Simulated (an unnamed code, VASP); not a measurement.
# Cross-check of AlN between VASP and the unnamed code

One calculation is typed for both programs; each brings its own data sets. How far apart do they land? The structure shown is the end of the unnamed-code relaxation below. Other levels of theory on this material are compared in a session of their own.

Calculated with the unnamed code; plane waves, with VASP 6.6.1 beside it; LDA.

**1. The starting structure**

The structure is trigonal, space group R3m (No. 160). The conventional cell has a = 3.193 Å, b = 3.193 Å, c = 7.413 Å, α = 90.00°, β = 90.00°, γ = 120.00°. Nearest to N lie 4 Al at 1.89 to 1.93 Å. Nearest to Al lie 4 N at 1.89 to 1.93 Å. Farther neighbours and most contacts between anions are not listed.

**2. The unnamed code: relaxation, LDA**

The unnamed code runs on its PAW soft_1 files.

This run makes the geometry at which the two programs are then compared.

Input file input.yaml:

```yaml
crystal:
  lattice:
    - [-0.0735618789, 2.1843244703, 2.1843244703]
    - [2.1843244703, -0.0735618789, 2.1843244703]
    - [2.1843244703, 2.1843244703, -0.0735618789]
  atoms:
    - { symbol: "N", position: [0.2517742796, 0.2517742796, 0.2517742796] }
    - { symbol: Al, position: [-0.0017742796, -0.0017742796, -0.0017742796] }
  conventional_axes: [[-1, 1, 0], [0, -1, 1], [1, 1, 1]]
kpoints:
  mp_grid: { grid: [12, 12, 12] }
hamiltonian:
  xc: lda
  pseudopotentials: { kind: paw, paw: { folder: soft_1 }, xc_functional: pbe }
scf:
  occupations: { method: fixed }
output:
  forces: true
  stress: true
  eigenvalues: true
relax:
  adjacent_minimum: "off"
  f_tol: 0.001
  max_steps: 60
  cell: { stress_tol: 0.01, fix: [a, b, gamma] }
```

Run with:

```sh
> dft run input.yaml --threads 4 --pin off --max-ram 10240MiB --backend cpu --events-out ev --progress --plain --runs-dir out
```

Numbers of over 12 decimals in the logs are rounded to 6 here.

What it wrote:

```text
Engine: dft, x86_64-unknown-linux-gnu
Pseudopotentials: kind: paw
Pseudopotential: N, paw, valence charge 5, recommended cutoff 420 eV (normal), soft_1/N.paw
Pseudopotential: Al, paw, valence charge 3, recommended cutoff 420 eV (normal), soft_1/Al.paw
Functional definition: SPW92
  exchange = slater_x
  correlation = pw_c
Crystal: 2 atoms, lattice volume = 21.897 Å³
Basis set: ecut = 420 eV, 435 PW (Γ)
Bands: 8, of which v1, the nominal top of the filled ones, is band 4 counted from 1 (3 counted from 0)
Symmetry: 6 space group operations
Space group: R3m (ITA 160), of the structure as read, at distance tolerance 2.8e-5 Å
k-points: 189 of 1728 (time reversal used)
Non-local potential: N, projectors of the file, l = 0: 2, l = 1: 2, l = 2: 1
Non-local potential: Al, projectors of the file, l = 0: 2, l = 1: 2, l = 2: 1
PAW form: soft (Blöchl's): semilocal exchange-correlation on the pseudo side does not see the compensation charge
PAW frozen core: N, regenerated for the run's functional, and the local potential with it (the file was generated under x = pbe(κ = 0.804, μ = 0.219515), c = pbe(β = 0.066725))
PAW frozen core: Al, regenerated for the run's functional, and the local potential with it (the file was generated under x = pbe(κ = 0.804, μ = 0.219515), c = pbe(β = 0.066725))
PAW one-centre angular grid: N, 110 points (default); XC on 64 Gauss nodes
PAW one-centre angular grid: Al, 110 points (default); XC on 64 Gauss nodes
Initial density: superposition of atomic densities (chi_scale 0.1, normalization cell, long waves kept (reshape's long-wave potential 0.00 eV rms))
Initial wavefunctions: pseudopotential atomic-orbital guess
Functional: x = slater, c = lda
SCF iter   1: F=—  HF=-891.081729 eV  |F-HF|=—  |Δ(HF+E_count)|=         —  Δρ=1.25e-1  dr2=4.34e0  ethr=3.10e-3  ⟨swp⟩=4.1  Hψ=9879  notcnv=0  defer=14
preconditioner: auto → none  [insulator: Δε(μ)=4.936 eV  Ē_g=15.880 eV  n_scr=0 (ndim 8)  ℏωp=22.4 eV  f_vac=0.000  ε∞_Penn≈3.0]
SCF iter   2: F=—  HF=-889.983004 eV  |F-HF|=—  |Δ(HF+E_count)|=    1.10e0  Δρ=7.81e-2  dr2=8.63e-1  ethr=3.10e-3  ⟨swp⟩=2.8  Hψ=4730  notcnv=0  defer=259
SCF iter   3: F=—  HF=-889.733748 eV  |F-HF|=—  |Δ(HF+E_count)|=   2.49e-1  Δρ=2.16e-2  dr2=5.49e-2  ethr=3.10e-3  ⟨swp⟩=2.4  Hψ=3351  notcnv=0  defer=312
SCF iter   4: F=—  HF=-889.714178 eV  |F-HF|=—  |Δ(HF+E_count)|=   1.96e-2  Δρ=9.82e-4  dr2=7.24e-5  ethr=6.86e-4  ⟨swp⟩=2.0  Hψ=2201  notcnv=0  defer=376
SCF iter   5: F=—  HF=-889.714147 eV  |F-HF|=—  |Δ(HF+E_count)|=   3.02e-5  Δρ=3.31e-4  dr2=8.57e-6  ethr=9.05e-7  ⟨swp⟩=2.1  Hψ=2257  notcnv=0  defer=364
SCF iter   6: F=—  HF=-889.714142 eV  |F-HF|=—  |Δ(HF+E_count)|=   5.02e-6  Δρ=5.88e-5  dr2=3.65e-7  ethr=1.07e-7  ⟨swp⟩=2.1  Hψ=2269  notcnv=0  defer=368
SCF iter   7: F=-889.714142 eV  HF=-889.714142 eV  |F-HF|=2.25e-9  |Δ(HF+E_count)|=   1.31e-7  Δρ=7.49e-6  dr2=5.84e-9  ethr=1.25e-9  ⟨swp⟩=6.2  Hψ=8037  notcnv=0
SCF 1 converged in 7 iterations: F = -889.714142 eV  dr2 = 5.84e-9
  greatest PAW one-centre occupation: 0.779 electrons in one spin orbital (limit 2), on the N atom at site 0 (counted from 0), in its partial waves of l = 0
relax step   1: F+E_penalty+E_count = -889.71414232 eV  Δ(F+E_penalty+E_count) = +0.000e0 eV  max|allowed force component| = 3.622e-2 eV/Å  Δτ_max = 0.0000 Å  P = -12.283 GPa  Ω = 21.897 Å³  fix = [a, b, gamma]  reactions: a -17.933, b -17.933 GPa  (7 SCF iters, dr2 threshold 1.00e-7 eV, accepted)
[...]
relax step   3: F+E_penalty+E_count = -889.71477885 eV  Δ(F+E_penalty+E_count) = -9.508e-5 eV  max|allowed force component| = 7.540e-3 eV/Å  Δτ_max = 0.0012 Å  P = -11.725 GPa  Ω = 21.817 Å³  energy of the carried Pulay correction = +1.776e-4 eV  fix = [a, b, gamma]  reactions: a -17.661, b -17.661 GPa  (5 SCF iters, dr2 threshold 2.58e-8 eV, accepted)
[...]
relax step   4: F+E_penalty+E_count = -889.71477768 eV  Δ(F+E_penalty+E_count) = +1.167e-6 eV  max|allowed force component| = 3.357e-5 eV/Å  Δτ_max = 0.0004 Å  P = -11.766 GPa  Ω = 21.821 Å³  energy of the carried Pulay correction = +1.695e-4 eV  fix = [a, b, gamma]  reactions: a -17.649, b -17.649 GPa  (4 SCF iters, dr2 threshold 5.43e-8 eV, accepted)
[...]
relax step   5: F+E_penalty+E_count = -889.71460762 eV  Δ(F+E_penalty+E_count) = +1.701e-4 eV  max|allowed force component| = 4.124e-5 eV/Å  Δτ_max = 0.0000 Å  P = -11.780 GPa  Ω = 21.821 Å³  fix = [a, b, gamma]  reactions: a -17.661, b -17.661 GPa  stress off target by 1.90e-2 GPa on what of the cell is left free  SCF on the basis re-selected at this cell (its energy is not comparable with the rows above)  (5 SCF iters)
[...]
relax step   6: F+E_penalty+E_count = -889.71460996 eV  Δ(F+E_penalty+E_count) = -2.340e-6 eV  max|allowed force component| = 1.424e-5 eV/Å  Δτ_max = 0.0000 Å  P = -11.773 GPa  Ω = 21.820 Å³  energy of the carried Pulay correction = +2.281e-6 eV  fix = [a, b, gamma]  reactions: a -17.658, b -17.658 GPa  (3 SCF iters, dr2 threshold 9.03e-10 eV, accepted)
[...]
relax step   7: F+E_penalty+E_count = -889.71460996 eV  Δ(F+E_penalty+E_count) = -4.570e-11 eV  max|allowed force component| = 1.019e-5 eV/Å  Δτ_max = 0.0000 Å  P = -11.773 GPa  Ω = 21.820 Å³  fix = [a, b, gamma]  reactions: a -17.658, b -17.658 GPa  stress off target by 9.09e-4 GPa on what of the cell is left free  SCF on the basis re-selected at this cell (its energy is not comparable with the rows above)  (4 SCF iters)
basis re-selected at this cell: Δ(F+E_penalty+E_count) = -4.570e-11 eV, ΔP = +0.000 GPa vs the last step (what re-selecting the basis moved, of the pressure what is left beyond the Pulay correction that the steps carried, after the strain that the cell walked since its last selection, with what the two solves' SCF thresholds leave and, on support functions, any second-order correction that the steps lacked; it is no  [...]
SCF converged after 4 iterations
Free energy (F): -889.714610 eV
Harris-Foulkes:  -889.714610 eV  (|F-HF|=2.27e-13)
Internal energy: -889.714610 eV  (E = F + TS)
E sigma→0 (E₀):  -889.714610 eV
Fermi energy:    6.465808 eV
--- Per-component energies (eV) ---
  E_band       = 10.261179
  E_kinetic    = 154.042187
  E_local      = -214.025174  (includes V_loc(G=0)·N_el)
  E_nonlocal   = 46.212262
  E_hartree    = 77.439274
  E_xc         = -97.260452
  E_vxc        = -105.754335  (∫ρ·V_xc dr)
  E_paw        = -564.180707  (= ΣΔE_a)
  E_vpaw       = -25.093145  (= ΣTr[D̂ρ^β])
  E_aug_tail   = 0.000838  (compensation charges beyond the density's cutoff)
  E_ewald      = -292.078599
  E_core_change = 0.135761  (= ΣΔE_core)
  E_smearing   = -0.000000  (= −TS)
  E_closure    = -0.000000  (closes the sum)
  Σ components = -889.714610   (vs F -889.714610, Δ=0.00e0)
--- Forces (eV/Å), atoms counted from 1 ---
  atom   1  N     -0.00001011    -0.00001011    -0.00001011
  atom   2  Al     0.00001027     0.00001027     0.00001027
  max |Σ_I F_I| component: 1.65e-7 eV/Å
--- Stress (GPa, compression-positive) ---
      -11.772607       5.885849       5.885849
        5.885849     -11.772607       5.885849
        5.885849       5.885849     -11.772607
  P = ⅓ Tr σ = -11.7726 GPa (-117.726 kbar)
--- Band table (eV; the first three rows and the last of 189) ---
  k-point 0: bands = ["-8.3473", "6.0812", "6.0812", "6.4658", "9.9529", "17.6837", "17.6837", "19.0893"]
  k-point 1: bands = ["-8.2515", "5.5190", "6.0535", "6.3979", "10.4464", "17.5042", "17.7922", "19.0829"]
  k-point 2: bands = ["-7.9742", "4.2849", "5.9804", "6.2871", "11.3842", "17.0186", "17.9517", "18.9731"]
  k-point 188: bands = ["-6.1669", "0.7086", "5.4912", "5.4912", "12.6478", "15.6548", "16.3220", "16.3220"]
--- Relaxed structure (5 steps of the walk, 5 accepted, 2 SCFs on fresh bases) ---
  F+E_penalty+E_count = -889.71460996 eV   max|allowed force component| = 1.019e-5 eV/Å   (the final SCF, on the basis selected at the relaxed cell)
  cell:  # Å, volume = 21.8197 Å³
    - [-0.078587, 2.179300, 2.179300]
    - [2.179300, -0.078587, 2.179300]
    - [2.179300, 2.179300, -0.078587]
  atoms:
    - { symbol: N, position: [0.252280, 0.252280, 0.252280] }
    - { symbol: Al, position: [-0.00227975, -0.00227975, -0.00227975] }
```

Elapsed: 4.3 s, on 4 threads of Intel Xeon Platinum 8559C (Emerald Rapids), shared host; peak memory 0.41 GiB.

**3. VASP: single point, LDA**

The same cell, functional (in two slightly different forms) and mesh now go to VASP, with its own data sets.

Lines of VASP's logs that name or quote its potential files are left out.

Input file INCAR:

```
SYSTEM = AlN
PREC = Accurate
ENCUT = 600
EDIFF = 1E-06
NELM = 120
ISMEAR = 0
SIGMA = 0.01
LREAL = .FALSE.
ALGO = Normal
GGA = PW92
NBANDS = 10
LORBIT = 11
LWAVE = .FALSE.
LCHARG = .FALSE.
ISIF = 2
LASPH = .TRUE.
GGA_COMPAT = .FALSE.
EFERMI = MIDGAP
KPAR = 2
```

Input file POSCAR:

```
AlN
1.0
   -0.0785865655      2.1792997837      2.1792997837
    2.1792997837     -0.0785865655      2.1792997837
    2.1792997837      2.1792997837     -0.0785865655
N Al
1 1
Direct
    0.2522797461      0.2522797461      0.2522797461
    0.9977202539      0.9977202539      0.9977202539
```

Input file KPOINTS:

```
Automatic mesh
0
Gamma
12 12 12
0 0 0
```

The projector-augmented-wave data sets are N and Al (LDA family, release 64).

Run with:

```sh
> mpirun -np 2 vasp_std
```

What it wrote:

```text
[banner, memory and clock lines left out]
running    2 mpi-ranks, on    1 nodes
 distrk:  each k-point on    1 cores,    2 groups
 distr:  one band on    1 cores,    1 groups

 POSCAR found type information on POSCAR N Al
 POSCAR found :  2 types and       2 ions
|                                                                             |
|               ----> ADVICE to this user running VASP <----                  |
|                                                                             |
|     You enforced a specific xc type in the INCAR file but a different       |
|     [... a line on the potential file left out ...]
|     I HOPE YOU KNOW WHAT YOU ARE DOING!                                     |
|                                                                             |

 LDA part: xc-table for (Slater(with rela. corr.)+PW92), standard interpolation
 POSCAR, INCAR and KPOINTS ok, starting setup
 FFT: planning ... GRIDC
 FFT: planning ... GRID_SOFT
 FFT: planning ... GRID
 WAVECAR not read
 entering main loop
       N       E                     dE             d eps       ncg     rms          rms(c)
DAV:   1     0.122757444105E+02    0.12276E+02   -0.42737E+03  3844   0.752E+02
DAV:   2    -0.177796838741E+02   -0.30055E+02   -0.28345E+02  4570   0.138E+02
DAV:   3    -0.187424677743E+02   -0.96278E+00   -0.96114E+00  4466   0.241E+01
DAV:   4    -0.187467808953E+02   -0.43131E-02   -0.43129E-02  4288   0.191E+00
DAV:   5    -0.187468177613E+02   -0.36866E-04   -0.36866E-04  4346   0.172E-01    0.844E+00
DAV:   6    -0.163669840447E+02    0.23798E+01   -0.13518E+01  4030   0.190E+01    0.293E+00
DAV:   7    -0.163228857026E+02    0.44098E-01   -0.89456E-02  4246   0.272E+00    0.187E+00
DAV:   8    -0.162933986160E+02    0.29487E-01   -0.36098E-02  4120   0.181E+00    0.384E-01
DAV:   9    -0.162928772004E+02    0.52142E-03   -0.18528E-03  4316   0.292E-01    0.182E-01
DAV:  10    -0.162928925619E+02   -0.15361E-04   -0.12840E-04  4152   0.869E-02    0.362E-02
DAV:  11    -0.162928894313E+02    0.31305E-05   -0.58528E-06  4180   0.204E-02    0.470E-03
DAV:  12    -0.162928894633E+02   -0.31953E-07   -0.41302E-07  2122   0.520E-03
   1 F= -.16292889E+02 E0= -.16292889E+02  d E =0.000000E+00
```

From OUTCAR (step 3):

```text
ion  position               nearest neighbor table
   1  0.252  0.252  0.252-   2 1.89   2 1.93   2 1.93   2 1.93
   2  0.998  0.998  0.998-   1 1.89   1 1.93   1 1.93   1 1.93

  LATTYP: Found a trigonal (rhomboedric) cell.
 ALAT       =     3.0829970715
 COS(alpha) =     0.4636380866

 Subroutine GETGRP returns: Found  6 space group operations
 (whereof  6 operations were pure point group operations)

The static configuration has the point symmetry C_3v.

 Found    189 irreducible k-points:

   k-points           NKPTS =    189   k-points in BZ     NKDIM =    189   number of bands    NBANDS=     10

   dimension x,y,z NGX =    28 NGY =   28 NGZ =   28
   dimension x,y,z NGXF=    56 NGYF=   56 NGZF=   56

   ENCUT  =  600.0 eV  44.10 Ry    6.64 a.u.   6.16  6.16  6.16*2*pi/ulx,y,z

   NELECT =       8.0000    total number of electrons

 k-points in reciprocal lattice and weights: Automatic mesh
   0.00000000  0.00000000  0.00000000       0.001
   0.08333333 -0.00000000 -0.00000000       0.003
   0.16666667 -0.00000000 -0.00000000       0.003
   0.25000000  0.00000000  0.00000000       0.003
   0.33333333  0.00000000 -0.00000000       0.003
   0.41666667  0.00000000 -0.00000000       0.003
   0.50000000  0.00000000  0.00000000       0.002
   0.08333333  0.08333333 -0.00000000       0.003
   0.16666667  0.08333333  0.00000000       0.007
[...]
-0.41666667  0.50000000  0.41666667       0.003
   0.50000000  0.50000000  0.50000000       0.001

 average (electrostatic) potential at core
       1 -60.4018       2 -70.5494

 E-fermi :   7.0002

 k-point     1 :       0.0000    0.0000    0.0000
  band No.  band energies     occupation
      1      -9.2727      2.00000
      2       5.1637      2.00000
      3       5.1637      2.00000
      4       5.5512      2.00000
      5       9.0453      0.00000
      6      16.7520      0.00000
      7      16.7520      0.00000
      8      18.1575      0.00000
      9      22.4188      0.00000
    ...

 k-point     2 :       0.0833   -0.0000   -0.0000
  band No.  band energies     occupation
      1      -9.1767      2.00000
      2       4.6011      2.00000
      3       5.1357      2.00000
      4       5.4828      2.00000
      5       9.5375      0.00000
      6      16.5732      0.00000
      7      16.8617      0.00000
      8      18.1518      0.00000
      9      21.3622      0.00000
    ...

 k-point     3 :       0.1667   -0.0000   -0.0000
  band No.  band energies     occupation
      1      -8.8987      2.00000
      2       3.3656      2.00000
      3       5.0618      2.00000
      4       5.3713      2.00000
      5      10.4729      0.00000
      6      16.0900      0.00000
      7      17.0263      0.00000
      8      18.0467      0.00000
      9      20.4537      0.00000
    ...

  Total       -1.5759915     -1.5759915     -1.5759915      0.8110552      0.8110552      0.8110552
  in kB     -115.7218046   -115.7218046   -115.7218046     59.5541103     59.5541103     59.5541103
  external PRESSURE =    -115.7218046 kB  Pullay stress =       0.0000000 kB

  energy-cutoff  :      600.00
  volume of cell :       21.82
      direct lattice vectors                 reciprocal lattice vectors
    -0.078586565  2.179299784  2.179299784    -0.217380009  0.225512079  0.225512079
     2.179299784 -0.078586565  2.179299784     0.225512079 -0.217380009  0.225512079
     2.179299784  2.179299784 -0.078586565     0.225512079  0.225512079 -0.217380009

 POSITION                                       TOTAL-FORCE (eV/Angst)
 -----------------------------------------------------------------------------------
      1.07976      1.07976      1.07976         0.006022      0.006022      0.006022
      4.27026      4.27026      4.27026        -0.006022     -0.006022     -0.006022
 -----------------------------------------------------------------------------------
    total drift:                                0.000112      0.000112      0.000112

  FREE ENERGIE OF THE ION-ELECTRON SYSTEM (eV)
  ---------------------------------------------------
  free  energy   TOTEN  =       -16.2928894633 eV

  energy  without entropy=      -16.2928894633  energy(sigma->0) =      -16.29288946

 total charge
# of ion       s       p       d       tot
------------------------------------------
    1        1.206   2.569   0.000   3.774
    2        0.370   0.432   0.000   0.802
--------------------------------------------------
tot          1.576   3.001   0.000   4.576

[... 3 further parts left out ...]
```

The run ends at a pressure of -11.57 GPa, with forces up to 0.010 eV/Å.

**4. Differences**

Known differences besides the potentials themselves: fixed occupations in the unnamed code, narrow Gaussian smearing in VASP; the cutoff is 420 eV in the unnamed code and 600 eV in VASP; VASP's log shows a relativistic correction to its local exchange, the unnamed code's none; the unnamed code's pressure holds a Pulay correction, VASP's none. Total energies have different zeros and are not compared.

The two programs side by side:

```tsv
quantity	unnamed code	VASP	difference
pressure (GPa)	-11.77	-11.57	-0.20
gap on the k mesh (eV)	2.911	2.898	+0.013
```

The largest component of a force difference here is 6 meV/Å. A gap on the mesh is an upper bound, since the band edges may lie between its points.

**5. Results**

```json
{
  "difference in gap on the k mesh (single point, LDA)": "0.013 eV",
  "r.m.s. force difference (single point, LDA)": "6.0 meV/Å"
}
```

In words: The r.m.s. force difference is 6.0 meV/Å (single point, LDA), within the 12 meV/Å picked in this series as the mark of a large difference. 5 further pairs of this series are not shown here. How closely two codes agree says nothing of how well the functional describes the real material.

[Lines on the potential files, build, host, timing and source positions are cut from VASP's logs without a mark.]

[Logs are printed without paths, hosts, clocks, repeated set-up lines and the standing remarks that a program may print on its own settings, such as how far it seeks lower states.]

[Hosts, paths, dates, database ids (printed as entryN), source tags and the programs' standing remarks are cut or masked in the printed files.]

[VASP runs that did not converge can be left out without a line of their own.]
